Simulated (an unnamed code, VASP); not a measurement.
# Cross-check of Cs2ThCl6 (Cs2ThCl6 (P-3m1)) between VASP and the unnamed code

Wanted: the spread between two codes on one cell, functional and k mesh. The structure shown is the end of the unnamed-code relaxation below.

Calculated with the unnamed code; plane waves, with VASP 6.6.1 beside it; single point at PBEsol.

### 1. Starting point

It takes space group P-3m1 (No. 164, trigonal). The conventional cell has a = 7.551 Å, b = 7.551 Å, c = 6.016 Å, α = 90.00°, β = 90.00°, γ = 120.00°. Nearest to Cs lie 12 Cl at 3.65 to 3.78 Å. Th has 6 Cl at 2.67 Å nearest. Nearest to Cl lie 1 Th at 2.67 Å and 4 Cs at 3.65 to 3.78 Å. Farther neighbours and most contacts between anions are not listed.

### 2. The unnamed code: relaxation, PBEsol

The unnamed code runs on its default PAW (the set named soft_2) files.

This run makes the geometry at which the two programs are then compared.

File input.yaml:

```yaml
crystal:
  lattice:
    - [7.6418186, 0.0, 0.0]
    - [-3.8209093, 6.6180091, 0.0]
    - [0.0, 0.0, 6.0780261]
  atoms:
    - { symbol: Cs, position: [0.66666667, 0.33333333, 0.26346871] }
    - { symbol: Cs, position: [0.33333333, 0.66666667, 0.73653129] }
    - { symbol: Th, position: [0.0, 0.0, 0.0] }
    - { symbol: Cl, position: [0.82998017, 0.17001983, 0.75785593] }
    - { symbol: Cl, position: [0.82998017, 0.65996034, 0.75785593] }
    - { symbol: Cl, position: [0.34003966, 0.17001983, 0.75785593] }
    - { symbol: Cl, position: [0.17001983, 0.82998017, 0.24214407] }
    - { symbol: Cl, position: [0.17001983, 0.34003966, 0.24214407] }
    - { symbol: Cl, position: [0.65996034, 0.82998017, 0.24214407] }
basis:
  ecutwfc: 420
  xc_grid: 2
hamiltonian:
  xc: pbesol
kpoints:
  mp_grid: { grid: [4, 4, 5] }
scf:
  occupations: { method: fixed }
  max_iter: 100
relax:
  f_tol: 0.005
  max_steps: 60
  cell: {}
output:
  forces: true
  stress: true
checkpoint:
  write: "../cell.run"
  compress: false
  write_wavefunctions: false
  write_every: 100000
```

Command:

```console
$ dft run input.yaml --threads 4 --pin off --max-ram 7536MiB --backend cpu --events-out ev --progress --plain --runs-dir out
```

Numbers of over 12 decimals in the logs are rounded to 6 here.

Output:

```text
Engine: dft, x86_64-unknown-linux-gnu
Pseudopotentials: kind: paw
Pseudopotential: Cs, paw, valence charge 9, recommended cutoff 420 eV (normal), Cs.paw
Pseudopotential: Th, paw, valence charge 12, recommended cutoff 420 eV (normal), Th.paw
Pseudopotential: Cl, paw, valence charge 7, recommended cutoff 420 eV (normal), Cl.paw
Functional definition: PBEsol
  exchange = pbesol_x
  correlation = pbesol_c
Crystal: 9 atoms, lattice volume = 307.388 Å³
Basis set: ecut = 420 eV, 6039 PW (Γ), exchange–correlation on 108×108×90 points (8 copies of the dense FFT grid, shifted against one another)
Bands: 45, of which v1, the nominal top of the filled ones, is band 36 counted from 1 (35 counted from 0)
Symmetry: 12 space group operations
Space group: P-3m1 (ITA 164), of the structure as read, at distance tolerance 6.7e-5 Å
k-points: 14 of 80
Non-local potential: Cs, projectors of the file, l = 0: 3, l = 1: 2, l = 2: 2, l = 3: 2
Non-local potential: Th, projectors of the file, l = 0: 3, l = 1: 2, l = 2: 2, l = 3: 3
Non-local potential: Cl, projectors of the file, l = 0: 2, l = 1: 2, l = 2: 2
PAW form: soft (Blöchl's): semilocal exchange-correlation on the pseudo side does not see the compensation charge
PAW frozen core: Cs, regenerated for the run's functional, and the local potential with it (the file was generated under x = pbe(κ = 0.804, μ = 0.219515), c = pbe(β = 0.066725))
PAW frozen core: Th, regenerated for the run's functional, and the local potential with it (the file was generated under x = pbe(κ = 0.804, μ = 0.219515), c = pbe(β = 0.066725))
PAW frozen core: Cl, regenerated for the run's functional, and the local potential with it (the file was generated under x = pbe(κ = 0.804, μ = 0.219515), c = pbe(β = 0.066725))
PAW one-centre angular grid: Cs, 194 points (default); XC on 64 Gauss nodes
PAW one-centre angular grid: Th, 590 points (default); XC on 64 Gauss nodes
PAW one-centre angular grid: Cl, 110 points (default); XC on 64 Gauss nodes
Initial density: superposition of atomic densities (neutral atoms: chi_scale 0, normalization atom), corrected by the library's trained network
Initial wavefunctions: pseudopotential atomic-orbital guess
Functional: x = pbesol(κ = 0.804, μ = 0.123457), c = pbesol(β = 0.046)
SCF iter   1: F=—  HF=-30611.982172 eV  |F-HF|=—  |Δ(HF+E_count)|=         —  Δρ=3.84e-3  dr2=9.12e-2  ethr=1.77e-3  ⟨swp⟩=5.0  Hψ=2227  notcnv=0  defer=58
preconditioner: auto → Resta (q_TF=auto, 2.142 Å⁻¹)  ε∞=3.9  [insulator: Δε(μ)=4.468 eV  Ē_g=10.123 eV  n_scr=46 (ndim 8)  ℏωp=17.2 eV  f_vac=0.031  ε∞_Penn≈3.9]
SCF iter   2: F=—  HF=-30611.959302 eV  |F-HF|=—  |Δ(HF+E_count)|=   2.29e-2  Δρ=1.11e-3  dr2=4.81e-3  ethr=1.27e-4  ⟨swp⟩=3.0  Hψ=1152  notcnv=0  defer=87
SCF iter   3: F=—  HF=-30611.959108 eV  |F-HF|=—  |Δ(HF+E_count)|=   1.94e-4  Δρ=5.95e-4  dr2=1.23e-3  ethr=6.69e-6  ⟨swp⟩=2.9  Hψ=1101  notcnv=0  defer=82
automatic band count: iteration 3 solves 44 bands in place of 45: the levels show a gap, and the empty bands left out lie too high to hold charge; the band table lists the bands solved (type scf.n_extra_bands for more)
SCF iter   4: F=—  HF=-30611.959320 eV  |F-HF|=—  |Δ(HF+E_count)|=   2.12e-4  Δρ=1.03e-4  dr2=5.18e-5  ethr=1.71e-6  ⟨swp⟩=2.6  Hψ=1056  notcnv=0  defer=81
SCF iter   5: F=—  HF=-30611.959265 eV  |F-HF|=—  |Δ(HF+E_count)|=   5.55e-5  Δρ=2.66e-5  dr2=2.77e-6  ethr=7.19e-8  ⟨swp⟩=2.0  Hψ=983  notcnv=0  defer=38
SCF iter   6: F=—  HF=-30611.959269 eV  |F-HF|=—  |Δ(HF+E_count)|=   4.00e-6  Δρ=6.36e-6  dr2=1.80e-7  ethr=3.85e-9  ⟨swp⟩=2.0  Hψ=1045  notcnv=0  defer=38
SCF iter   7: F=-30611.959269 eV  HF=-30611.959269 eV  |F-HF|=1.35e-8  |Δ(HF+E_count)|=   2.52e-7  Δρ=1.23e-6  dr2=6.58e-9  ethr=1.39e-10  ⟨swp⟩=4.0  Hψ=2178  notcnv=0
SCF 1 converged in 7 iterations: F = -30611.959269 eV  dr2 = 6.58e-9
  greatest PAW one-centre occupation: 0.980 electrons in one spin orbital (limit 2), on the Th atom at site 2 (counted from 0), in its partial waves of l = 0
relax step   1: F+E_penalty+E_count = -30611.95926881 eV  Δ(F+E_penalty+E_count) = +0.000e0 eV  max|allowed force component| = 1.622e-1 eV/Å  Δτ_max = 0.0000 Å  P = -0.917 GPa  Ω = 307.388 Å³  (7 SCF iters, dr2 threshold 1.00e-7 eV, accepted)
[...]
relax step   2: F+E_penalty+E_count = -30611.97848336 eV  Δ(F+E_penalty+E_count) = -1.921e-2 eV  max|allowed force component| = 9.620e-2 eV/Å  Δτ_max = 0.0177 Å  P = +0.061 GPa  Ω = 302.026 Å³  energy of the carried Pulay correction = +1.687e-4 eV  (6 SCF iters, dr2 threshold 9.00e-7 eV, accepted)
[...]
relax step   3: F+E_penalty+E_count = -30611.98650854 eV  Δ(F+E_penalty+E_count) = -8.025e-3 eV  max|allowed force component| = 3.987e-3 eV/Å  Δτ_max = 0.0228 Å  P = -0.015 GPa  Ω = 297.052 Å³  energy of the carried Pulay correction = +3.278e-4 eV  (6 SCF iters, dr2 threshold 5.78e-7 eV, accepted)
[...]
relax step   4: F+E_penalty+E_count = -30611.98618285 eV  Δ(F+E_penalty+E_count) = +3.257e-4 eV  max|allowed force component| = 4.081e-3 eV/Å  Δτ_max = 0.0000 Å  P = -0.015 GPa  Ω = 297.052 Å³  stress off target by 1.69e-2 GPa  SCF on the basis re-selected at this cell (its energy is not comparable with the rows above)  (6 SCF iters)
basis re-selected at this cell: Δ(F+E_penalty+E_count) = +3.257e-4 eV, ΔP = +0.001 GPa vs the last step (what re-selecting the basis moved, of the pressure what is left beyond the Pulay correction that the steps carried, after the strain that the cell walked since its last selection, with what the two solves' SCF thresholds leave and, on support functions, any second-order correction that the steps lacked; it is no m [...]
SCF converged after 6 iterations
Free energy (F): -30611.986183 eV
Harris-Foulkes:  -30611.986183 eV  (|F-HF|=0.00e0)
Internal energy: -30611.986183 eV  (E = F + TS)
E sigma→0 (E₀):  -30611.986183 eV
Fermi energy:    2.390795 eV
--- Per-component energies (eV) ---
  E_band       = -321.306848
  E_kinetic    = 1477.516465
  E_local      = -2706.218309  (includes V_loc(G=0)·N_el)
  E_nonlocal   = 396.401712
  E_hartree    = 872.790195
  E_xc         = -1368.504280
  E_vxc        = -1159.653308  (∫ρ·V_xc dr)
  E_paw        = -25691.713250  (= ΣΔE_a)
  E_vpaw       = -74.934399  (= ΣTr[D̂ρ^β])
  E_aug_tail   = 0.000559  (compensation charges beyond the density's cutoff)
  E_ewald      = -3593.155516
  E_core_change = 0.896241  (= ΣΔE_core)
  E_smearing   = -0.000000  (= −TS)
  E_closure    = -0.000000  (closes the sum)
  Σ components = -30611.986183   (vs F -30611.986183, Δ=0.00e0)
--- Forces (eV/Å), atoms counted from 1 ---
  atom   1  Cs    -0.00000000     0.00000000    -0.00086142
  atom   2  Cs    -0.00000000    -0.00000000     0.00086142
  atom   3  Th     0.00000000     0.00000000     0.00000000
  atom   4  Cl    -0.00349851     0.00201987    -0.00408131
  atom   5  Cl    -0.00000000    -0.00403973    -0.00408131
  atom   6  Cl     0.00349851     0.00201987    -0.00408131
  atom   7  Cl     0.00349851    -0.00201987     0.00408131
  atom   8  Cl    -0.00000000     0.00403973     0.00408131
  atom   9  Cl    -0.00349851    -0.00201987     0.00408131
  max |Σ_I F_I| component: 5.64e-18 eV/Å
--- Stress (GPa, compression-positive) ---
       -0.016872       0.000000      -0.000000
        0.000000      -0.016872       0.000000
        0.000000       0.000000      -0.010293
  P = ⅓ Tr σ = -0.0147 GPa (-0.147 kbar)
--- Relaxed structure (3 steps of the walk, 3 accepted, 1 SCFs on fresh bases) ---
  F+E_penalty+E_count = -30611.98618285 eV   max|allowed force component| = 4.081e-3 eV/Å   (the final SCF, on the basis selected at the relaxed cell)
  cell:  # Å, volume = 297.0517 Å³
    - [7.551099, 0.0, 0.0]
    - [-3.775549, 6.539443, 0]
    - [0.0, 0, 6.015629]
  atoms:
    - { symbol: Cs, position: [0.666667, 0.333333, 0.264809] }
    - { symbol: Cs, position: [0.333333, 0.666667, 0.735191] }
    - { symbol: Th, position: [0, 0, 0] }
    - { symbol: Cl, position: [0.829279, 0.170721, 0.757970] }
    - { symbol: Cl, position: [0.829279, 0.658559, 0.757970] }
    - { symbol: Cl, position: [0.341441, 0.170721, 0.757970] }
    - { symbol: Cl, position: [0.170721, 0.829279, 0.242030] }
    - { symbol: Cl, position: [0.170721, 0.341441, 0.242030] }
    - { symbol: Cl, position: [0.658559, 0.829279, 0.242030] }
```

The job ended after 10 s (4 threads of Intel Xeon 6975P-C (Granite Rapids), shared host; peak memory 0.92 GiB).

### 3. VASP: single point, PBEsol

The same cell, functional and mesh now go to VASP, with its own data sets and cutoff.

Lines of VASP's logs that name or quote its potential files are left out.

File INCAR:

```
SYSTEM = Cs2ThCl6
PREC = Accurate
ENCUT = 400
EDIFF = 1E-06
NELM = 100
ISMEAR = 0
SIGMA = 0.01
LREAL = .FALSE.
ALGO = Normal
GGA = PS
NBANDS = 45
LASPH = .TRUE.
LORBIT = 11
LWAVE = .FALSE.
LCHARG = .FALSE.
KPAR = 4
ISIF = 2
```

File POSCAR:

```
Cs2ThCl6
1.0
    7.5510988841      0.0000000000      0.0000000000
   -3.7755494421      6.5394434602      0.0000000000
    0.0000000000      0.0000000000      6.0156288653
Cs Th Cl
2 1 6
Direct
    0.6666666667      0.3333333333      0.2648088904
    0.3333333333      0.6666666667      0.7351911096
    0.0000000000      0.0000000000      0.0000000000
    0.8292793196      0.1707206804      0.7579702104
    0.8292793196      0.6585586393      0.7579702104
    0.3414413607      0.1707206804      0.7579702104
    0.1707206804      0.8292793196      0.2420297896
    0.1707206804      0.3414413607      0.2420297896
    0.6585586393      0.8292793196      0.2420297896
```

File KPOINTS:

```
Automatic mesh
0
Gamma
4 4 5
0 0 0
```

Potentials, in the order of the species: Cs_sv, Th and Cl (PBE family, release 64).

Command:

```console
$ mpirun -np 4 vasp_std
```

Output:

```text
[banner, memory and clock lines left out]
running    4 mpi-ranks, on    1 nodes
 distrk:  each k-point on    1 cores,    4 groups
 distr:  one band on    1 cores,    1 groups

 POSCAR found type information on POSCAR CsThCl
 POSCAR found :  3 types and       9 ions
|                                                                             |
|               ----> ADVICE to this user running VASP <----                  |
|                                                                             |
|     You enforced a specific xc type in the INCAR file but a different       |
|     [... a line on the potential file left out ...]
|     I HOPE YOU KNOW WHAT YOU ARE DOING!                                     |
|                                                                             |

 LDA part: xc-table for (Slater+PW92), standard interpolation
 POSCAR, INCAR and KPOINTS ok, starting setup
 FFT: planning ... GRIDC
 FFT: planning ... GRID_SOFT
 FFT: planning ... GRID
 WAVECAR not read
 entering main loop
       N       E                     dE             d eps       ncg     rms          rms(c)
DAV:   1     0.567948335696E+03    0.56795E+03   -0.26605E+04  1260   0.113E+03
DAV:   2     0.188413818599E+02   -0.54911E+03   -0.53915E+03  1906   0.247E+02
DAV:   3    -0.414522117957E+02   -0.60294E+02   -0.60113E+02  1496   0.941E+01
DAV:   4    -0.432413817380E+02   -0.17892E+01   -0.17873E+01  2040   0.171E+01
DAV:   5    -0.432717404129E+02   -0.30359E-01   -0.30352E-01  1899   0.198E+00    0.397E+01
DAV:   6    -0.414122444323E+02    0.18595E+01   -0.44639E+00  1707   0.875E+00    0.293E+01
DAV:   7    -0.415608463983E+02   -0.14860E+00   -0.46770E+00  1894   0.781E+00    0.565E+00
DAV:   8    -0.413896448525E+02    0.17120E+00   -0.13222E+00  1572   0.608E+00    0.278E+00
DAV:   9    -0.413806139093E+02    0.90309E-02   -0.14136E-01  1809   0.170E+00    0.296E+00
DAV:  10    -0.413802378675E+02    0.37604E-03   -0.13733E-02  1729   0.455E-01    0.998E-01
DAV:  11    -0.413804856266E+02   -0.24776E-03   -0.13156E-03  1902   0.181E-01    0.192E-01
DAV:  12    -0.413805826213E+02   -0.96995E-04   -0.18591E-04  1830   0.551E-02    0.828E-02
DAV:  13    -0.413806347102E+02   -0.52089E-04   -0.19153E-04  1987   0.621E-02    0.107E-01
DAV:  14    -0.413806346009E+02    0.10930E-06   -0.17803E-05  1803   0.196E-02    0.679E-02
DAV:  15    -0.413806342795E+02    0.32140E-06   -0.16518E-06  1179   0.556E-03
   1 F= -.41380634E+02 E0= -.41380634E+02  d E =-.599644E-71
```

Hardware: 4 MPI ranks of AMD EPYC 7R43 (Zen 3), shared host.

Parts of OUTCAR (step 3):

```text
ion  position               nearest neighbor table
   1  0.667  0.333  0.265-
   2  0.333  0.667  0.735-
   3  0.000  0.000  0.000-   6 2.67   9 2.67   8 2.67   5 2.67   4 2.67   7 2.67
   4  0.829  0.171  0.758-   3 2.67
   5  0.829  0.659  0.758-   3 2.67
   6  0.341  0.171  0.758-   3 2.67
   7  0.171  0.829  0.242-   3 2.67
   8  0.171  0.341  0.242-   3 2.67
   9  0.659  0.829  0.242-   3 2.67

  LATTYP: Found a hexagonal cell.
 ALAT       =     7.5510988841
 C/A-ratio  =     0.7966560838

 Subroutine GETGRP returns: Found 12 space group operations
 (whereof 12 operations were pure point group operations)

The static configuration has the point symmetry D_3d.

 Found     14 irreducible k-points:

   k-points           NKPTS =     14   k-points in BZ     NKDIM =     14   number of bands    NBANDS=     45

   dimension x,y,z NGX =    50 NGY =   50 NGZ =   40
   dimension x,y,z NGXF=   100 NGYF=  100 NGZF=   80

   ENCUT  =  400.0 eV  29.40 Ry    5.42 a.u.  12.31 12.31  9.81*2*pi/ulx,y,z

   NELECT =      72.0000    total number of electrons

 k-points in reciprocal lattice and weights: Automatic mesh
   0.00000000  0.00000000  0.00000000       0.013
   0.25000000  0.00000000  0.00000000       0.075
   0.50000000  0.00000000  0.00000000       0.038
   0.25000000  0.25000000  0.00000000       0.075
   0.00000000  0.00000000  0.20000000       0.025
   0.25000000  0.00000000  0.20000000       0.075
   0.00000000  0.25000000  0.20000000       0.075
   0.50000000  0.00000000  0.20000000       0.075
   0.25000000  0.25000000  0.20000000       0.150
[...]
0.50000000  0.00000000  0.40000000       0.075
   0.25000000  0.25000000  0.40000000       0.150

 average (electrostatic) potential at core
       1 -48.7005       2 -48.7005       3 -63.0069       4 -93.6497       5 -93.6497
       6 -93.6497       7 -93.6497       8 -93.6497       9 -93.6497

 E-fermi :  -0.3187

 k-point     1 :       0.0000    0.0000    0.0000
  band No.  band energies     occupation
    ...
     32      -0.7696      2.00000
     33      -0.7542      2.00000
     34      -0.6404      2.00000
     35      -0.6404      2.00000
     36      -0.4430      2.00000
     37       4.4727      0.00000
     38       4.6571      0.00000
     39       4.6571      0.00000
     40       4.6735      0.00000
     41       4.6735      0.00000
    ...

 k-point     2 :       0.2500    0.0000    0.0000
  band No.  band energies     occupation
    ...
     32      -0.8375      2.00000
     33      -0.7636      2.00000
     34      -0.6390      2.00000
     35      -0.6353      2.00000
     36      -0.5274      2.00000
     37       4.4918      0.00000
     38       4.6116      0.00000
     39       4.6523      0.00000
     40       4.6872      0.00000
     41       4.7506      0.00000
    ...

 k-point     3 :       0.5000    0.0000    0.0000
  band No.  band energies     occupation
    ...
     32      -0.8664      2.00000
     33      -0.8367      2.00000
     34      -0.7732      2.00000
     35      -0.6226      2.00000
     36      -0.5688      2.00000
     37       4.5095      0.00000
     38       4.5939      0.00000
     39       4.6486      0.00000
     40       4.7001      0.00000
     41       4.7843      0.00000
    ...

  Total        0.0036342      0.0036342      0.0205960     -0.0000000      0.0000000     -0.0000000
  in kB        0.0196016      0.0196016      0.1110866     -0.0000000      0.0000000     -0.0000000
  external PRESSURE =       0.0500966 kB  Pullay stress =       0.0000000 kB

  energy-cutoff  :      400.00
  volume of cell :      297.05
      direct lattice vectors                 reciprocal lattice vectors
     7.551098884  0.000000000  0.000000000     0.132431056  0.076459106  0.000000000
    -3.775549442  6.539443460  0.000000000     0.000000000  0.152918212  0.000000000
     0.000000000  0.000000000  6.015628865     0.000000000  0.000000000  0.166233659

 POSITION                                       TOTAL-FORCE (eV/Angst)
 -----------------------------------------------------------------------------------
      3.77555      2.17981      1.59299         0.000000     -0.000000     -0.001314
     -0.00000      4.35963      4.42264         0.000000     -0.000000      0.001314
      0.00000      0.00000      0.00000         0.000000     -0.000000      0.000000
      5.61741      1.11642      4.55967        -0.012013      0.006936     -0.012201
      3.77555      4.30661      4.55967         0.000000     -0.013871     -0.012201
      1.93369      1.11642      4.55967         0.012013      0.006936     -0.012201
     -1.84186      5.42303      1.45596         0.012013     -0.006936      0.012201
      0.00000      2.23284      1.45596        -0.000000      0.013871      0.012201
      1.84186      5.42303      1.45596        -0.012013     -0.006936      0.012201
 -----------------------------------------------------------------------------------
    total drift:                                0.000000     -0.000000     -0.000000

  FREE ENERGIE OF THE ION-ELECTRON SYSTEM (eV)
  ---------------------------------------------------
  free  energy   TOTEN  =       -41.3806342795 eV

  energy  without entropy=      -41.3806342795  energy(sigma->0) =      -41.38063428

 total charge
# of ion       s       p       d       f       tot
--------------------------------------------------
    1        1.849   4.699   0.020   0.000   6.568
    2        1.849   4.699   0.020   0.000   6.568
    3        2.121   5.885   0.855   0.530   9.392
    4        1.589   3.523   0.000   0.000   5.113
    5        1.589   3.523   0.000   0.000   5.113
    6        1.589   3.523   0.000   0.000   5.113
    7        1.589   3.523   0.000   0.000   5.113
    8        1.589   3.523   0.000   0.000   5.113
    9        1.589   3.523   0.000   0.000   5.113
--------------------------------------------------
tot         15.356  36.422   0.895   0.530  53.203

[... 3 further parts left out ...]
```

The gap is read on the k-mesh alone, so it is an upper bound where the band edges lie off the mesh. The PAW data sets were made with PBE, which is usual practice but a small mismatch for other functionals.

### 4. Comparison

Known differences besides the potentials themselves: fixed occupations in the unnamed code, narrow Gaussian smearing in VASP; the cutoff is 420 eV in the unnamed code and 400 eV in VASP; the unnamed code makes its cores anew for this functional, VASP keeps those of its PBE data sets; the unnamed code's pressure holds a Pulay correction, VASP's none. Total energies have different zeros and are not compared.

Both answers:

```csv
quantity,unnamed code,VASP,difference
pressure (GPa),-0.01,0.01,-0.02
gap on the k mesh (eV),4.792,4.884,-0.092
```

At this near-relaxed geometry the largest component of a force difference is 10 meV/Å. A gap on the mesh is an upper bound, since the band edges may lie between its points; neither run holds spin-orbit coupling, which can move the band edges of a compound of Th.

### 5. What came out

| Quantity | Value |
| --- | --- |
| difference in gap on the k mesh (single point, PBEsol) | -0.092 eV |
| r.m.s. force difference (single point, PBEsol) | 6.0 meV/Å |

In words: The difference in gap on the k mesh is -0.092 eV (single point, PBEsol), beyond the 0.08 eV picked in this series as the mark of a large difference. What causes the difference of the single point, PBEsol pair stays open here. How closely two codes agree says nothing of how well the functional describes the real material.

[Lines on the potential files, build, host, timing and source positions are cut from VASP's logs without a mark.]

[Logs are printed without paths, hosts, clocks, repeated set-up lines and the standing remarks that a program may print on its own settings, such as how far it seeks lower states.]

[Hosts, paths, dates, database ids (printed as entryN), source tags and the programs' standing remarks are cut or masked in the printed files.]
